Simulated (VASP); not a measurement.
# YIr2 (Fd-3m) in VASP: a series of runs, part 2 of 2

VASP 6.6.1. The steps go on from the part before.

## (4) Single point, PBEsol

This run uses another cell than the first one, of 19.28 Å³/atom, 1.068 times its volume.

INCAR reads:

```
ALGO     = Fast           # electronic algorithm
EDIFF    = 1E-7           # SCF threshold, eV
ENCUT    = 520            # plane-wave cutoff, eV
GGA      = PS             # functional
ISIF     = 2              # what is computed and relaxed
ISMEAR   = 0              # smearing method
LASPH    = T              # aspherical terms in the spheres
LCHARG   = F              # write CHGCAR
LREAL    = F              # projectors in reciprocal space
LWAVE    = F              # write WAVECAR
NBANDS   = 38             # bands
NELM     = 100            # most SCF steps
PREC     = Accurate       # precision mode
SIGMA    = 0.1            # smearing width, eV
```

KPOINTS reads:

```
k-points
0
Gamma
  8 8 8
```

POSCAR reads:

```
YIr2
1.0
    0.0000000000      3.8675183813      3.8675183813
    3.8675183813      0.0000000000      3.8675183813
    3.8675183813      3.8675183813      0.0000000000
Y Ir
2 4
Direct
    0.5000000000      0.5000000000      0.5000000000
    0.7500000000      0.7500000000      0.7500000000
    0.1250000000      0.1250000000      0.1250000000
    0.6250000000      0.1250000000      0.1250000000
    0.1250000000      0.1250000000      0.6250000000
    0.1250000000      0.6250000000      0.1250000000
```

Potentials or basis: VASP PAW PBE potentials, release 64 (Y_sv, Ir).

Started as:

```
$ cat potpaw_PBE.64/Y_sv/POTCAR potpaw_PBE.64/Ir/POTCAR > POTCAR
$ mpirun -np 1 vasp_std > vasp.out
```

OUTCAR:

```text
EDIFF = 1E-7
   ENCUT = 520
   GGA = PS
   ISIF = 2
   ISMEAR = 0
   LASPH = T
   LREAL = F
   NELM = 100
   PREC = Accurate

 ion  position               nearest neighbor table
   1  0.500  0.500  0.500-   3 3.21   3 3.21   3 3.21   4 3.21   5 3.21   6 3.21   6 3.21   4 3.21
                             6 3.21   5 3.21   4 3.21   5 3.21   2 3.35   2 3.35   2 3.35   2 3.35
   2  0.750  0.750  0.750-   4 3.21   5 3.21   6 3.21   3 3.21   3 3.21   3 3.21   4 3.21   4 3.21
                             5 3.21   6 3.21   5 3.21   6 3.21   1 3.35   1 3.35   1 3.35   1 3.35
   3  0.125  0.125  0.125-   4 2.73   5 2.73   6 2.73   5 2.73   6 2.73   4 2.73   1 3.21   2 3.21
                             1 3.21   2 3.21   1 3.21   2 3.21
   4  0.625  0.125  0.125-   3 2.73   5 2.73   6 2.73   3 2.73   5 2.73   6 2.73   1 3.21   2 3.21
                             2 3.21   1 3.21   2 3.21   1 3.21
   5  0.125  0.125  0.625-   3 2.73   3 2.73   4 2.73   6 2.73   6 2.73   4 2.73   1 3.21   2 3.21
                             1 3.21   2 3.21   1 3.21   2 3.21
   6  0.125  0.625  0.125-   3 2.73   5 2.73   3 2.73   4 2.73   5 2.73   4 2.73   1 3.21   2 3.21
                             1 3.21   2 3.21   1 3.21   2 3.21

  LATTYP: Found a face centered cubic cell.
 ALAT       =     7.7350367626

  Lattice vectors:

[... 190 lines left out ...]

 E-fermi :   6.1999     XC(G=0): -12.0897

 val. band max:        6.1763803629   @ k =  -0.1250   0.1250   0.0000
 cond. band min:       6.2215335395   @ k =  -0.2500   0.5000   0.2500
 fundamental gap:      0.0451531766
 Fermi energy:         6.1998549752

 k-point     1 :       0.0000    0.0000    0.0000
  band No.  band energies     occupation
      1     -36.1715      2.00000
      2     -36.0704      2.00000
      3     -16.3191      2.00000
      4     -16.3191      2.00000
      5     -16.3191      2.00000
      6     -16.0207      2.00000
[... 973 lines left out ...]
     37       9.2654      0.00000
     38       9.5758      0.00000

 [... further k-points ...]
[... 5 lines left out ...]
  --------------------------------------------------------------------------------------
  -------------------------------------------------------------------------------------
  Total      -11.9477913    -11.9477913    -11.9477913     -0.0000000     -0.0000000     -0.0000000
  in kB     -165.4516318   -165.4516318   -165.4516318     -0.0000000     -0.0000000     -0.0000000
  external PRESSURE =    -165.4516318 kB  Pullay stress =       0.0000000 kB

 VOLUME and BASIS-vectors are now :
 -----------------------------------------------------------------------------
  energy-cutoff  :      520.00
  volume of cell :      115.70
      direct lattice vectors                 reciprocal lattice vectors
     0.000000000  3.867518381  3.867518381    -0.129281868  0.129281868  0.129281868
     3.867518381  0.000000000  3.867518381     0.129281868 -0.129281868  0.129281868
     3.867518381  3.867518381  0.000000000     0.129281868  0.129281868 -0.129281868

 POSITION                                       TOTAL-FORCE (eV/Angst)
 -----------------------------------------------------------------------------------
      3.86752      3.86752      3.86752        -0.000000     -0.000000     -0.000000
      5.80128      5.80128      5.80128         0.000000      0.000000      0.000000
      0.96688      0.96688      0.96688        -0.000000     -0.000000      0.000000
      0.96688      2.90064      2.90064        -0.000000     -0.000000      0.000000
      2.90064      2.90064      0.96688        -0.000000     -0.000000      0.000000
      2.90064      0.96688      2.90064        -0.000000     -0.000000      0.000000
 -----------------------------------------------------------------------------------
    total drift:                               -0.000000     -0.000000      0.000000

  FREE ENERGIE OF THE ION-ELECTRON SYSTEM (eV)
  ---------------------------------------------------
  free  energy   TOTEN  =       -57.1534472047 eV

  energy  without entropy=      -57.1387002434  energy(sigma->0) =      -57.14607372
```

Wall time 3.5 min (1 thread of Intel Xeon 6975P-C (Granite Rapids), shared host); peak memory 0.33 GiB.

Results:

```yaml
Free_energy: -57.1534 eV
Pressure: -16.5 GPa
Band_gap_on_the_k_mesh: none (metal or under the smearing width)
```

Levels at points of the mesh, in eV from the Fermi level:
```
           k point  band 27  band 28  band 29  band 30  band 31  band 32
(0.00, 0.00, 0.00)    -0.53    -0.53     0.04     0.04     0.04     1.00
(0.50, 0.00, 0.00)    -0.68    -0.26    -0.26     1.03     1.12     1.12
(0.50, 0.50, 0.00)    -0.56    -0.56    -0.47    -0.47     0.57     0.57
```

Caveat: so large a pressure means that the cell lies far from this level's equilibrium, or that cutoff or potentials fall short; the potentials were made for another functional, which shifts forces and pressure.

## (5) Single point, PBEsol

This run uses another cell than the first one, of 15.43 Å³/atom, 0.854 times its volume.

INCAR reads:

```
ALGO = Normal
EDIFF = 1E-6
ENCUT = 520
GGA = PS
ISIF = 2
ISMEAR = 0
LASPH = True
LCHARG = True
LELF = True
LREAL = False
LVHAR = True
LWAVE = False
NBANDS = 38
NELM = 100
PREC = Accurate
SIGMA = 0.1
```

KPOINTS is that of step 4.

POSCAR, as its differences from that of step 4:

```diff
@@ -2,5 +2,5 @@
 1.0
-    0.0000000000      3.8675183813      3.8675183813
-    3.8675183813      0.0000000000      3.8675183813
-    3.8675183813      3.8675183813      0.0000000000
+    0.0000000000      3.5902860265      3.5902860265
+    3.5902860265      0.0000000000      3.5902860265
+    3.5902860265      3.5902860265      0.0000000000
 Y Ir
```

Started as:

```
$ cat potpaw_PBE.64/Y_sv/POTCAR potpaw_PBE.64/Ir/POTCAR > POTCAR
$ mpirun -np 1 vasp_std > vasp.out
```

It took 78 s on 1 thread of Intel Xeon 6975P-C (Granite Rapids), shared host; peak memory 0.3 GiB.

It converged, with:

| Property | Result |
| --- | --- |
| Free energy | -56.4042 eV |
| Pressure | 37.9 GPa |
| Band gap on the k mesh | none (metal or under the smearing width) |

Levels at points of the mesh, in eV from the Fermi level:
```tsv
k point	band 25	band 26	band 27	band 28	band 29	band 30	band 31	band 32	band 33	band 34
(0.00, 0.00, 0.00)	-0.71	-0.71	-0.71	-0.71	0.04	0.04	0.04	1.40	2.98	2.98
(0.50, 0.00, 0.00)	-0.94	-0.94	-0.90	-0.25	-0.25	1.02	1.02	1.31	1.86	1.86
(0.50, 0.50, 0.00)	-2.78	-2.78	-0.73	-0.73	-0.59	-0.59	0.73	0.73	2.85	2.85
```

Caveat: the pressure on the cell as given is tens of GPa; the PAW data sets were made with another functional, which shifts forces and pressure a little. The run has no spin-orbit coupling, so splittings on Ir are missing.

## (6) Single point, PBEsol

This run uses another cell than the first one, of 15.95 Å³/atom, 0.883 times its volume.

INCAR reads:

```
  PREC = Accurate
  ENCUT = 520
  EDIFF = 1E-7
  ISMEAR = 0
  SIGMA = 0.1
  LREAL = F
  LASPH = T
  NELM = 80
  ALGO = Fast
  ISIF = 2
  LWAVE = F
  LCHARG = T
  GGA = PS
  LELF = T
  LVHAR = T
  NBANDS = 38
```

KPOINTS reads:

```
regular mesh
0
Gamma
  8 8 8
```

POSCAR, as its differences from that of step 5:

```diff
@@ -2,5 +2,5 @@
 1.0
-    0.0000000000      3.5902860265      3.5902860265
-    3.5902860265      0.0000000000      3.5902860265
-    3.5902860265      3.5902860265      0.0000000000
+    0.0000000000      3.6306296957      3.6306296957
+    3.6306296957      0.0000000000      3.6306296957
+    3.6306296957      3.6306296957      0.0000000000
 Y Ir
```

Potentials or basis: VASP PAW PBE potentials, release 64 (Y_sv, Ir).

Started as:

```
$ cat potpaw_PBE.64/Y_sv/POTCAR potpaw_PBE.64/Ir/POTCAR > POTCAR
$ mpirun -np 1 vasp_std > vasp.out
```

OUTCAR:

```text
PREC = Accurate
   ENCUT = 520
   EDIFF = 1E-7
   ISMEAR = 0
   LREAL = F
   LASPH = T
   NELM = 80
   ISIF = 2
   GGA = PS

 ion  position               nearest neighbor table
   1  0.500  0.500  0.500-   3 3.01   5 3.01   6 3.01   3 3.01   4 3.01   5 3.01   3 3.01   4 3.01
                             6 3.01   4 3.01   5 3.01   6 3.01   2 3.14   2 3.14   2 3.14   2 3.14
   2  0.750  0.750  0.750-   4 3.01   5 3.01   6 3.01   3 3.01   4 3.01   6 3.01   3 3.01   4 3.01
                             5 3.01   3 3.01   5 3.01   6 3.01   1 3.14   1 3.14   1 3.14   1 3.14
   3  0.125  0.125  0.125-   4 2.57   5 2.57   6 2.57   5 2.57   6 2.57   4 2.57   1 3.01   2 3.01
                             1 3.01   2 3.01   1 3.01   2 3.01
   4  0.625  0.125  0.125-   3 2.57   5 2.57   6 2.57   3 2.57   5 2.57   6 2.57   2 3.01   1 3.01
                             1 3.01   2 3.01   2 3.01   1 3.01
   5  0.125  0.125  0.625-   3 2.57   3 2.57   4 2.57   6 2.57   6 2.57   4 2.57   1 3.01   2 3.01
                             1 3.01   2 3.01   1 3.01   2 3.01
   6  0.125  0.625  0.125-   3 2.57   5 2.57   3 2.57   4 2.57   5 2.57   4 2.57   2 3.01   1 3.01
                             2 3.01   2 3.01   1 3.01   1 3.01

  LATTYP: Found a face centered cubic cell.
 ALAT       =     7.2612593914

  Lattice vectors:

 A1 = (   0.0000000000,   3.6306296957,   3.6306296957)
 A2 = (   3.6306296957,   0.0000000000,   3.6306296957)
 A3 = (   3.6306296957,   3.6306296957,   0.0000000000)

Analysis of symmetry for initial positions (statically):
=====================================================================
 Subroutine PRICEL returns:
 Original cell was already a primitive cell.

 Routine SETGRP: Setting up the symmetry group for a
 face centered cubic supercell.

 Subroutine GETGRP returns: Found 48 space group operations
 (whereof 24 operations were pure point group operations)
 out of a pool of 48 trial point group operations.

The static configuration has the point symmetry T_d .
 The point group associated with its full space group is O_h .

Analysis of symmetry for dynamics (positions and initial velocities):
=====================================================================
 Subroutine PRICEL returns:
 Original cell was already a primitive cell.

 Routine SETGRP: Setting up the symmetry group for a
 face centered cubic supercell.

 Subroutine GETGRP returns: Found 48 space group operations
 (whereof 24 operations were pure point group operations)
 out of a pool of 48 trial point group operations.

The dynamic configuration has the point symmetry T_d .
 The point group associated with its full space group is O_h .

 Subroutine INISYM returns: Found 48 space group operations
 (whereof 24 operations are pure point group operations),
 and found     1 'primitive' translations

----------------------------------------------------------------------------------------

                                     Primitive cell

  volume of cell :      95.7141

  direct lattice vectors                    reciprocal lattice vectors
     0.000000000  3.630629696  3.630629696    -0.137717157  0.137717157  0.137717157
     3.630629696  0.000000000  3.630629696     0.137717157 -0.137717157  0.137717157
     3.630629696  3.630629696  0.000000000     0.137717157  0.137717157 -0.137717157

  length of vectors
     5.134485756  5.134485756  5.134485756     0.238533113  0.238533113  0.238533113

  position of ions in fractional coordinates (direct lattice)
     0.500000000  0.500000000  0.500000000
     0.750000000  0.750000000  0.750000000
     0.125000000  0.125000000  0.125000000
     0.625000000  0.125000000  0.125000000
[... 62 lines left out ...]
  0.500000  0.250000  0.125000     48.000000
 -0.375000  0.250000  0.125000     24.000000
 [... further k-points ...]
   k-points           NKPTS =     29   k-points in BZ     NKDIM =     29   number of bands    NBANDS=     38
   number of dos      NEDOS =    301   number of ions     NIONS =      6
   total plane-waves  NPLWV =  64000
   dimension x,y,z NGX =    40 NGY =   40 NGZ =   40
   dimension x,y,z NGXF=    80 NGYF=   80 NGZF=   80
   ions per type =               2   4
   NGX,Y,Z   is equivalent  to a cutoff of  12.95, 12.95, 12.95 a.u.
   NGXF,Y,Z  is equivalent  to a cutoff of  25.90, 25.90, 25.90 a.u.
 SYSTEM =  unknown system
   PREC   = accura    normal or accurate (medium, high low for compatibility)
   ISTART =      0    job   : 0-new  1-cont  2-samecut
   ICHARG =      2    charge: 1-file 2-atom 10-const
   ISPIN  =      1    spin polarized calculation?
   LNONCOLLINEAR =      F non collinear calculations
   LSORBIT =      F    spin-orbit coupling
   LASPH  =      T    aspherical Exc in radial PAW
   ENCUT  =  520.0 eV  38.22 Ry    6.18 a.u.   9.55  9.55  9.55*2*pi/ulx,y,z
   NELM   =     80;   NELMIN=  2; NELMDL= -5     # of ELM steps
   EDIFF  = 0.1E-06   stopping-criterion for ELM
   LREAL  =      F    real-space projection
   EDIFFG = 0.1E-05   stopping-criterion for IOM
   NSW    =      0    number of steps for IOM
   IBRION =     -1    ionic relax: 0-MD 1-quasi-New 2-CG
   NFREE  =      0    steps in history (QN), initial steepest desc. (CG)
   ISIF   =      2    stress and relaxation
   ISYM   =      2    0-nonsym 1-usesym 2-fastsym
   POTIM  = 0.5000    time-step for ionic-motion
   TEBEG  =    0.0;   TEEND  =   0.0 temperature during run
   PSTRESS=    0.0 pullay stress
   NELECT =      58.0000    total number of electrons
   NUPDOWN=      -1.0000    fix difference up-down
   EMIN   =  10.00;   EMAX   =-10.00  energy-range for DOS
   EFERMI =   0.00;   METHOD = LEGACY
   ISMEAR =     0;   SIGMA  =   0.10  broadening in eV -4-tet -1-fermi 0-gaus
   EFERMI_NEDOS =   21; number of points for ismear=-14 and -15
   IALGO  =     68    algorithm
   IMIX   =      4    mixing-type and parameters
     AMIX     =   0.40;   BMIX     =  1.00
     AMIX_MAG =   1.60;   BMIX_MAG =  1.00
  volume/ion in A,a.u.               =      15.95       107.65
  Fermi-wavevector in a.u.,A,eV,Ry     =   1.385348  2.617928 26.112152  1.919189
  Thomas-Fermi vector in A             =   2.509767
   LORBIT       =      0    0 simple, 1 ext, 2 COOP (PROOUT), +10 PAW based schemes
   GGA     = PS    functional components
   LHFCALC =     F    Hartree Fock is set to
   AEXX    =    0.0000 exact exchange contribution
   IVDW    =     0    specifies the selected vdW correction
   LEPSILON=     F    determine dielectric tensor
   LRPA    =     F    only Hartree local field effects (RPA)
 non-spin polarized calculation
 RMM-DIIS sequential band-by-band and
 Gauss-broadening in eV      SIGMA  =   0.10
  energy-cutoff  :      520.00
  volume of cell :       95.71
 maximum number of plane-waves:      2637
 NGX is ok and might be reduce to    40
   NGX = 19   NGY = 19   NGZ = 19

 number of electron      58.0000004 magnetization

 Free energy of the ion-electron system (eV)
  ---------------------------------------------------
  ext. energy  EPLUGINS =         0.00000000
  ---------------------------------------------------
  free energy    TOTEN  =       -57.03001480 eV

  energy without entropy =      -57.01722745  energy(sigma->0) =      -57.02362113

 E-fermi :   8.3100     XC(G=0): -13.1076

 val. band max:        8.2664496019   @ k =  -0.2500   0.2500   0.0000
 cond. band min:       8.3124566123   @ k =   0.2500   0.1250   0.0000
 fundamental gap:      0.0460070104
 Fermi energy:         8.3099818979

 k-point     1 :       0.0000    0.0000    0.0000
  band No.  band energies     occupation
      1     -33.5413      2.00000
      2     -33.3212      2.00000
      3     -13.9196      2.00000
      4     -13.9196      2.00000
      5     -13.9196      2.00000
      6     -13.3740      2.00000
[... 973 lines left out ...]
     37      11.9011      0.00000
     38      12.3524      0.00000

 [... further k-points ...]
[... 5 lines left out ...]
  --------------------------------------------------------------------------------------
  -------------------------------------------------------------------------------------
  Total       15.4926124     15.4926124     15.4926124      0.0000000     -0.0000000      0.0000000
  in kB      259.3339512    259.3339512    259.3339512      0.0000000     -0.0000000      0.0000000
  external PRESSURE =     259.3339512 kB  Pullay stress =       0.0000000 kB

 VOLUME and BASIS-vectors are now :
 -----------------------------------------------------------------------------
  energy-cutoff  :      520.00
  volume of cell :       95.71
      direct lattice vectors                 reciprocal lattice vectors
     0.000000000  3.630629696  3.630629696    -0.137717157  0.137717157  0.137717157
     3.630629696  0.000000000  3.630629696     0.137717157 -0.137717157  0.137717157
     3.630629696  3.630629696  0.000000000     0.137717157  0.137717157 -0.137717157

 POSITION                                       TOTAL-FORCE (eV/Angst)
 -----------------------------------------------------------------------------------
      3.63063      3.63063      3.63063         0.000000      0.000000      0.000000
      5.44594      5.44594      5.44594        -0.000000     -0.000000     -0.000000
      0.90766      0.90766      0.90766         0.000000     -0.000000     -0.000000
      0.90766      2.72297      2.72297         0.000000     -0.000000     -0.000000
      2.72297      2.72297      0.90766         0.000000     -0.000000     -0.000000
      2.72297      0.90766      2.72297         0.000000     -0.000000     -0.000000
 -----------------------------------------------------------------------------------
    total drift:                               -0.000000     -0.000000      0.000000

  FREE ENERGIE OF THE ION-ELECTRON SYSTEM (eV)
  ---------------------------------------------------
  free  energy   TOTEN  =       -57.0300147983 eV

  energy  without entropy=      -57.0172274550  energy(sigma->0) =      -57.02362113
```

stdout:

```text
POSCAR found type information on POSCAR Y Ir
[... 28 lines left out ...]
 num prob  num prob  num prob  num prob  num prob  num prob  num prob  num prob  num prob  num prob  num prob RMM:  23    -0.570300147983E+02   -0.71943E-07   -0.66497E-07  2123   0.275E-03
```

Wall time 2.4 min (1 thread of Intel Xeon 6975P-C (Granite Rapids), shared host); peak memory 0.32 GiB.

What came out:

* Free energy: -57.0300 eV
* Pressure: 25.9 GPa
* Band gap on the k mesh: none (metal or under the smearing width)

Caveat: so large a pressure means that the cell lies far from this level's equilibrium, or that cutoff or potentials fall short; the potentials were made for another functional, which shifts forces and pressure.

## (7) The runs side by side

```tsv
cell	gap on the mesh (eV)	pressure (GPa)
Fd-3m, 18.06 Å³/atom	none	-5.9
Fd-3m, 18.58 Å³/atom	none	-11.0
Fd-3m, 19.28 Å³/atom	none	-16.5
Fd-3m, 15.43 Å³/atom	none	37.9
Fd-3m, 15.95 Å³/atom	none	25.9
```

Alike in all rows: task single point; level PBEsol; potentials or basis VASP PAW PBE potentials, release 64 (Y_sv, Ir); no spin polarisation; k mesh 8 × 8 × 8; cutoff (eV) 520; smearing gaussian 0.1 eV.

Every run on the cell as given and a fine mesh finds a metal.

Caveats: the PAW data sets were made with another functional, which shifts forces and pressure a little (some runs); so large a pressure means that the cell lies far from this level's equilibrium, or that cutoff or potentials fall short (some runs); the potentials were made for another functional, which shifts forces and pressure (some runs); the pressure on the cell as given is tens of GPa (some runs).

Absolute energies hang on the potentials; compare differences alone.
